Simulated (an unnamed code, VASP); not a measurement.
## BaTiO3: VASP beside the unnamed code

One calculation is typed for both programs; each brings its own data sets. How far apart do they land? The cell is taken from a series of runs on this material, whose earlier steps may have relaxed, scaled, displaced or heated it; both programs get it as it stands.

Main program and level: unnamed code; plane waves, with VASP 6.6.1 beside it; PBEsol.

## 1. Starting point

Symmetry: P4mm, No. 99, tetragonal system. Conventional cell: a = 3.949 Å, b = 3.949 Å, c = 4.018 Å, α = 90.00°, β = 90.00°, γ = 90.00°. O has 2 Ti at 1.85 to 2.17 Å and 4 Ba at 2.79 Å nearest. Nearest to O lie 2 Ti at 1.98 Å and 4 Ba at 2.77 to 2.87 Å. Nearest to Ti lie 6 O at 1.85 to 2.17 Å. Ba has 12 O at 2.77 to 2.87 Å nearest. Farther neighbours and most contacts between anions are not listed.

Structure file:

```
O Ti Ba
1.0
     3.94931    0.00000    0.00000
     0.00000    3.94931    0.00000
     0.00000    0.00000    4.01770
O Ti Ba
3 1 1
Direct
  0.50000 0.50000 0.99210
  0.50000 0.00000 0.50078
  0.00000 0.50000 0.50078
  0.50000 0.50000 0.53174
  0.00000 0.00000 0.01761
```

## 2. VASP: zone-centre phonons, PBEsol

Second derivatives magnify differences that forces hide, and they need a tight electronic threshold.

Lines of VASP's logs that name or quote its potential files are left out.

Input file INCAR:

```
SYSTEM = BaTiO3
PREC = Accurate
ENCUT = 600
EDIFF = 1E-08
NELM = 120
ISMEAR = 0
SIGMA = 0.01
LREAL = .FALSE.
ALGO = Normal
GGA = PS
NBANDS = 26
LASPH = .TRUE.
LORBIT = 11
LWAVE = .FALSE.
LCHARG = .FALSE.
ISIF = 2
IBRION = 8
LEPSILON = .TRUE.
GGA_COMPAT = .FALSE.
EFERMI = MIDGAP
KPAR = 2
```

Input file POSCAR:

```
BaTiO3
1.0
    3.9493094707      0.0000000000      0.0000000000
    0.0000000000      3.9493094707      0.0000000000
    0.0000000000      0.0000000000      4.0177023403
O Ti Ba
3 1 1
Direct
    0.5000000000      0.5000000000      0.9921005910
    0.5000000000      0.0000000000      0.5007778272
    0.0000000000      0.5000000000      0.5007778272
    0.5000000000      0.5000000000      0.5317366928
    0.0000000000      0.0000000000      0.0176070618
```

Input file KPOINTS:

```
Automatic mesh
0
Gamma
8 8 8
0 0 0
```

The projector-augmented-wave data sets are O, Ti_sv and Ba_sv (PBE family, release 64).

Command:

```sh
$ mpirun -np 2 vasp_std
```

Numbers of over 12 decimals in the logs are rounded to 6 here.

The program printed:

```text
[banner, memory and clock lines left out]
running    2 mpi-ranks, on    1 nodes
 distrk:  each k-point on    1 cores,    2 groups
 distr:  one band on    1 cores,    1 groups

 POSCAR found type information on POSCAR O TiBa
 POSCAR found :  3 types and       5 ions
|                                                                             |
|               ----> ADVICE to this user running VASP <----                  |
|                                                                             |
|     You enforced a specific xc type in the INCAR file but a different       |
|     [... a line on the potential file left out ...]
|     I HOPE YOU KNOW WHAT YOU ARE DOING!                                     |
|                                                                             |

 LDA part: xc-table for (Slater+PW92), standard interpolation
 POSCAR, INCAR and KPOINTS ok, starting setup
 FFT: planning ... GRIDC
 FFT: planning ... GRID_SOFT
 FFT: planning ... GRID
 WAVECAR not read
 entering main loop
       N       E                     dE             d eps       ncg     rms          rms(c)
DAV:   1     0.476858405987E+03    0.47686E+03   -0.22942E+04  3900   0.186E+03
DAV:   2     0.248885209164E+01   -0.47437E+03   -0.45958E+03  4484   0.485E+02
DAV:   3    -0.495320427299E+02   -0.52021E+02   -0.51548E+02  5438   0.151E+02
DAV:   4    -0.519659044807E+02   -0.24339E+01   -0.24302E+01  5814   0.293E+01
DAV:   5    -0.520433086920E+02   -0.77404E-01   -0.77380E-01  5342   0.407E+00    0.236E+01
DAV:   6    -0.421688197298E+02    0.98745E+01   -0.59667E+01  5672   0.722E+01    0.100E+01
DAV:   7    -0.421322910857E+02    0.36529E-01   -0.96570E+00  5140   0.227E+01    0.693E+00
DAV:   8    -0.419938713804E+02    0.13842E+00   -0.11724E+00  4934   0.103E+01    0.241E+00
DAV:   9    -0.420039996780E+02   -0.10128E-01   -0.22219E-01  4980   0.318E+00    0.988E-01
DAV:  10    -0.419989140970E+02    0.50856E-02   -0.96716E-02  5206   0.230E+00    0.701E-01
DAV:  11    -0.419939294283E+02    0.49847E-02   -0.37784E-02  5934   0.156E+00    0.208E-01
DAV:  12    -0.419932828703E+02    0.64656E-03   -0.28528E-03  4896   0.532E-01    0.495E-02
DAV:  13    -0.419935863368E+02   -0.30347E-03   -0.24494E-03  5964   0.416E-01    0.149E-01
DAV:  14    -0.419932448779E+02    0.34146E-03   -0.12631E-03  5488   0.279E-01    0.159E-02
DAV:  15    -0.419932472896E+02   -0.24116E-05   -0.56629E-05  4372   0.506E-02    0.420E-03
DAV:  16    -0.419932474316E+02   -0.14208E-06   -0.22905E-06  5692   0.102E-02    0.430E-03
DAV:  17    -0.419932471420E+02    0.28960E-06   -0.12460E-06  4530   0.604E-03    0.534E-04
DAV:  18    -0.419932471567E+02   -0.14663E-07   -0.50824E-08  4444   0.171E-03    0.894E-04
DAV:  19    -0.419932471658E+02   -0.91054E-08   -0.24391E-08  3396   0.144E-03
   1 F= -.41993247E+02 E0= -.41993247E+02  d E =0.000000E+00
 Linear response reoptimize wavefunctions to high precision
DAV:   1    -0.419932471615E+02    0.43015E-08   -0.78688E-09  4304   0.664E-04
DAV:   2    -0.419932471615E+02   -0.49567E-10   -0.66099E-10  2348   0.192E-04
 Linear response G [H, r] |phi>, progress :
  Direction:   1
       N       E                     dE             d eps       ncg     rms
RMM:   1    -0.139698096243E+03   -0.13970E+03   -0.19242E+03  5914   0.670E+02
RMM:   2    -0.142458032795E+03   -0.27599E+01   -0.10038E+02  7222   0.565E+01
RMM:   3    -0.145807747619E+03   -0.33497E+01   -0.28092E+01  9218   0.180E+01
RMM:   4    -0.146467612628E+03   -0.65987E+00   -0.70979E+00  9850   0.807E+00
RMM:   5    -0.146685068668E+03   -0.21746E+00   -0.26095E+00 10077   0.430E+00
RMM:   6    -0.146786423338E+03   -0.10135E+00   -0.12329E+00 10029   0.251E+00
RMM:   7    -0.146833122223E+03   -0.46699E-01   -0.61857E-01 10115   0.157E+00
RMM:   8    -0.146850687651E+03   -0.17565E-01   -0.26562E-01 10088   0.101E+00
RMM:   9    -0.146863505278E+03   -0.12818E-01   -0.25043E-01  9984   0.680E-01
RMM:  10    -0.146871082722E+03   -0.75774E-02   -0.10185E-01  9800   0.483E-01
RMM:  11    -0.146876893865E+03   -0.58111E-02   -0.86491E-02  9670   0.345E-01
RMM:  12    -0.146880368365E+03   -0.34745E-02   -0.55408E-02  9597   0.251E-01
RMM:  13    -0.146881858217E+03   -0.14899E-02   -0.32715E-02  9608   0.186E-01
RMM:  14    -0.146883438347E+03   -0.15801E-02   -0.28044E-02  9543   0.141E-01
RMM:  15    -0.146883557832E+03   -0.11949E-03   -0.12219E-02  9472   0.109E-01
RMM:  16    -0.146884334904E+03   -0.77707E-03   -0.10888E-02  9434   0.876E-02
RMM:  17    -0.146884289182E+03    0.45722E-04   -0.63073E-03  9356   0.721E-02
RMM:  18    -0.146884496461E+03   -0.20728E-03   -0.36852E-03  9287   0.609E-02
RMM:  19    -0.146884549642E+03   -0.53181E-04   -0.52951E-03  9203   0.539E-02
RMM:  20    -0.146884503573E+03    0.46069E-04    0.69404E-04  9128   0.488E-02
[...]
RMM:  26    -0.767359420607E+00    0.37732E-07   -0.30130E-06 21016   0.106E-03    0.496E-05
RMM:  27    -0.767359405079E+00    0.15527E-07   -0.23176E-06 21636   0.102E-03    0.507E-05
RMM:  28    -0.767359423605E+00   -0.18526E-07   -0.28156E-06 21255   0.990E-04    0.573E-05
 first order change of Fermi-energy   0.76968E-04
 force on displaced ion       4 direction 1 :  -1.691   0.000  -0.001
 Born effective charge ion    4 direction 1 :   7.122   0.000  -0.000
 Linear response progress:
  Degree of freedom:   7/  9
[...]
RMM:   7    -0.745691007717E+00   -0.18952E-03   -0.76962E-05  8716   0.366E-02    0.498E-03
RMM:   8    -0.745788051251E+00   -0.97044E-04   -0.31124E-05  9088   0.192E-02    0.200E-03
RMM:   9    -0.745834952802E+00   -0.46902E-04   -0.13565E-05  9190   0.108E-02    0.678E-04
RMM:  10    -0.745844082010E+00   -0.91292E-05   -0.59642E-06  9142   0.666E-03    0.329E-04
RMM:  11    -0.745843590503E+00    0.49151E-06   -0.51629E-06  9461   0.421E-03    0.201E-04
RMM:  12    -0.745847738122E+00   -0.41476E-05   -0.38436E-06  9285   0.292E-03    0.136E-04
RMM:  13    -0.745845438201E+00    0.22999E-05   -0.33559E-06  9369   0.216E-03    0.635E-05
RMM:  14    -0.745846437375E+00   -0.99917E-06   -0.25009E-06  9498   0.172E-03    0.287E-05
[...]
RMM:  19    -0.745847395902E+00   -0.32507E-06   -0.10917E-06  9078   0.992E-04    0.114E-05
RMM:  20    -0.745847374377E+00    0.21526E-07   -0.13099E-06 10007   0.935E-04    0.153E-05
RMM:  21    -0.745847393504E+00   -0.19127E-07   -0.72387E-07  9931   0.895E-04    0.182E-05
RMM:  22    -0.745847419661E+00   -0.26157E-07   -0.11174E-06  9753   0.862E-04    0.202E-05
RMM:  23    -0.745847485132E+00   -0.65471E-07   -0.71183E-07  9257   0.839E-04    0.167E-05
RMM:  24    -0.745847512214E+00   -0.27082E-07   -0.89948E-07  9502   0.815E-04    0.150E-05
RMM:  25    -0.745847543171E+00   -0.30957E-07   -0.62833E-07  9761   0.794E-04    0.147E-05
RMM:  26    -0.745847565289E+00   -0.22118E-07   -0.83187E-07  9562   0.777E-04    0.140E-05
 first order change of Fermi-energy   0.99539E+00
 force on displaced ion       4 direction 3 :  -0.000   0.000 -10.365
 Born effective charge ion    4 direction 3 :   0.000   0.000   5.987
 Linear response progress:
  Degree of freedom:   8/  9
       N       E                     dE             d eps       ncg     rms          rms(c)
RMM:   1    -0.195005798189E+00   -0.19501E+00    0.12678E-01 18705   0.186E+00
RMM:   2    -0.199829121555E+00   -0.48233E-02   -0.38933E-02 18561   0.500E-01    0.684E-02
RMM:   3    -0.200088095115E+00   -0.25897E-03   -0.57590E-03 19507   0.205E-01    0.539E-02
RMM:   4    -0.200245127659E+00   -0.15703E-03   -0.76709E-04 19071   0.959E-02    0.168E-02
RMM:   5    -0.200364375965E+00   -0.11925E-03   -0.17240E-04 21185   0.380E-02    0.897E-03
RMM:   6    -0.200421426688E+00   -0.57051E-04   -0.40706E-05 20951   0.189E-02    0.329E-03
RMM:   7    -0.200448031284E+00   -0.26605E-04   -0.18589E-05 20391   0.112E-02    0.130E-03
RMM:   8    -0.200448657762E+00   -0.62648E-06   -0.37740E-06 20761   0.687E-03    0.702E-04
RMM:   9    -0.200449216452E+00   -0.55869E-06   -0.11697E-05 21607   0.455E-03    0.553E-04
RMM:  10    -0.200450236021E+00   -0.10196E-05   -0.49992E-06 21717   0.305E-03    0.388E-04
RMM:  11    -0.200452474112E+00   -0.22381E-05   -0.44687E-06 19816   0.250E-03    0.153E-04
RMM:  12    -0.200451989277E+00    0.48483E-06   -0.13013E-06 20488   0.189E-03    0.205E-04
RMM:  13    -0.200452893519E+00   -0.90424E-06   -0.32063E-06 21096   0.155E-03    0.877E-05
RMM:  14    -0.200453292370E+00   -0.39885E-06   -0.26387E-07 21744   0.129E-03    0.507E-05
[...]
RMM:  19    -0.200453747944E+00   -0.15500E-08   -0.14268E-07 21744   0.803E-04    0.219E-05
RMM:  20    -0.200453756697E+00   -0.87534E-08   -0.68002E-07 21041   0.773E-04    0.366E-05
RMM:  21    -0.200453750872E+00    0.58250E-08   -0.45438E-07 21384   0.743E-04    0.434E-05
RMM:  22    -0.200453798010E+00   -0.47137E-07   -0.53068E-07 20782   0.724E-04    0.390E-05
RMM:  23    -0.200453749593E+00    0.48417E-07   -0.48728E-07 20701   0.707E-04    0.522E-05
RMM:  24    -0.200453783521E+00   -0.33928E-07   -0.47917E-07 20786   0.693E-04    0.485E-05
RMM:  25    -0.200453787314E+00   -0.37935E-08   -0.51857E-07 19438   0.680E-04    0.517E-05
RMM:  26    -0.200453786512E+00    0.80260E-09   -0.37121E-07 19367   0.671E-04    0.533E-05
 first order change of Fermi-energy  -0.34763E-04
 force on displaced ion       5 direction 1 :  -7.057   0.000   0.001
 Born effective charge ion    5 direction 1 :   2.747   0.000  -0.000
 Linear response progress:
  Degree of freedom:   9/  9
       N       E                     dE             d eps       ncg     rms          rms(c)
RMM:   1    -0.197184067953E+00   -0.19718E+00    0.12582E-01  8224   0.187E+00
RMM:   2    -0.201762781225E+00   -0.45787E-02   -0.40324E-02  8011   0.502E-01    0.734E-02
RMM:   3    -0.201995249488E+00   -0.23247E-03   -0.54141E-03  8262   0.207E-01    0.568E-02
RMM:   4    -0.202102406118E+00   -0.10716E-03   -0.76804E-04  8026   0.970E-02    0.323E-02
RMM:   5    -0.202262777171E+00   -0.16037E-03   -0.16948E-04  8045   0.564E-02    0.941E-03
RMM:   6    -0.202293365215E+00   -0.30588E-04   -0.52356E-05  8493   0.254E-02    0.605E-03
RMM:   7    -0.202327517620E+00   -0.34152E-04   -0.21837E-05  8917   0.140E-02    0.247E-03
RMM:   8    -0.202346502087E+00   -0.18984E-04   -0.98562E-06  9200   0.813E-03    0.723E-04
RMM:   9    -0.202345455070E+00    0.10470E-05   -0.13916E-05  9053   0.537E-03    0.694E-04
RMM:  10    -0.202349426966E+00   -0.39719E-05   -0.72568E-06  9193   0.370E-03    0.261E-04
RMM:  11    -0.202351049692E+00   -0.16227E-05   -0.48786E-06  9186   0.271E-03    0.108E-04
RMM:  12    -0.202350880211E+00    0.16948E-06   -0.28481E-06  9170   0.207E-03    0.170E-04
RMM:  13    -0.202351308121E+00   -0.42791E-06   -0.24617E-06  9470   0.170E-03    0.148E-04
RMM:  14    -0.202351069568E+00    0.23855E-06   -0.15702E-06  9256   0.145E-03    0.223E-04
[...]
RMM:  32    -0.202353110406E+00   -0.11019E-08   -0.68074E-07  7802   0.755E-04    0.134E-05
RMM:  33    -0.202353102511E+00    0.78941E-08   -0.32022E-07  8337   0.750E-04    0.171E-05
RMM:  34    -0.202353088555E+00    0.13956E-07   -0.65827E-07  8876   0.746E-04    0.220E-05
RMM:  35    -0.202353085391E+00    0.31646E-08   -0.30875E-07  8209   0.741E-04    0.249E-05
RMM:  36    -0.202353088182E+00   -0.27915E-08   -0.62485E-07  7829   0.737E-04    0.265E-05
RMM:  37    -0.202353085784E+00    0.23984E-08   -0.25628E-07  7786   0.734E-04    0.284E-05
RMM:  38    -0.202353084005E+00    0.17794E-08   -0.55821E-07  7666   0.731E-04    0.300E-05
RMM:  39    -0.202353084654E+00   -0.64937E-09   -0.22929E-07  7910   0.728E-04    0.313E-05
 first order change of Fermi-energy  -0.16752E+00
 force on displaced ion       5 direction 3 :   0.000  -0.000  -6.786
 Born effective charge ion    5 direction 3 :   0.000   0.000   2.826
 Born effective charges drift removed
 Linear response finished
```

(Continued in part 2 of 3.)

[Lines on the potential files, build, host, timing and source positions are cut from VASP's logs without a mark.]

[Logs are printed without paths, hosts, clocks, repeated set-up lines and the standing remarks that a program may print on its own settings, such as how far it seeks lower states.]

[Hosts, paths, dates, database ids (printed as entryN), source tags and the programs' standing remarks are cut or masked in the printed files.]

[VASP runs that did not converge can be left out without a line of their own.]
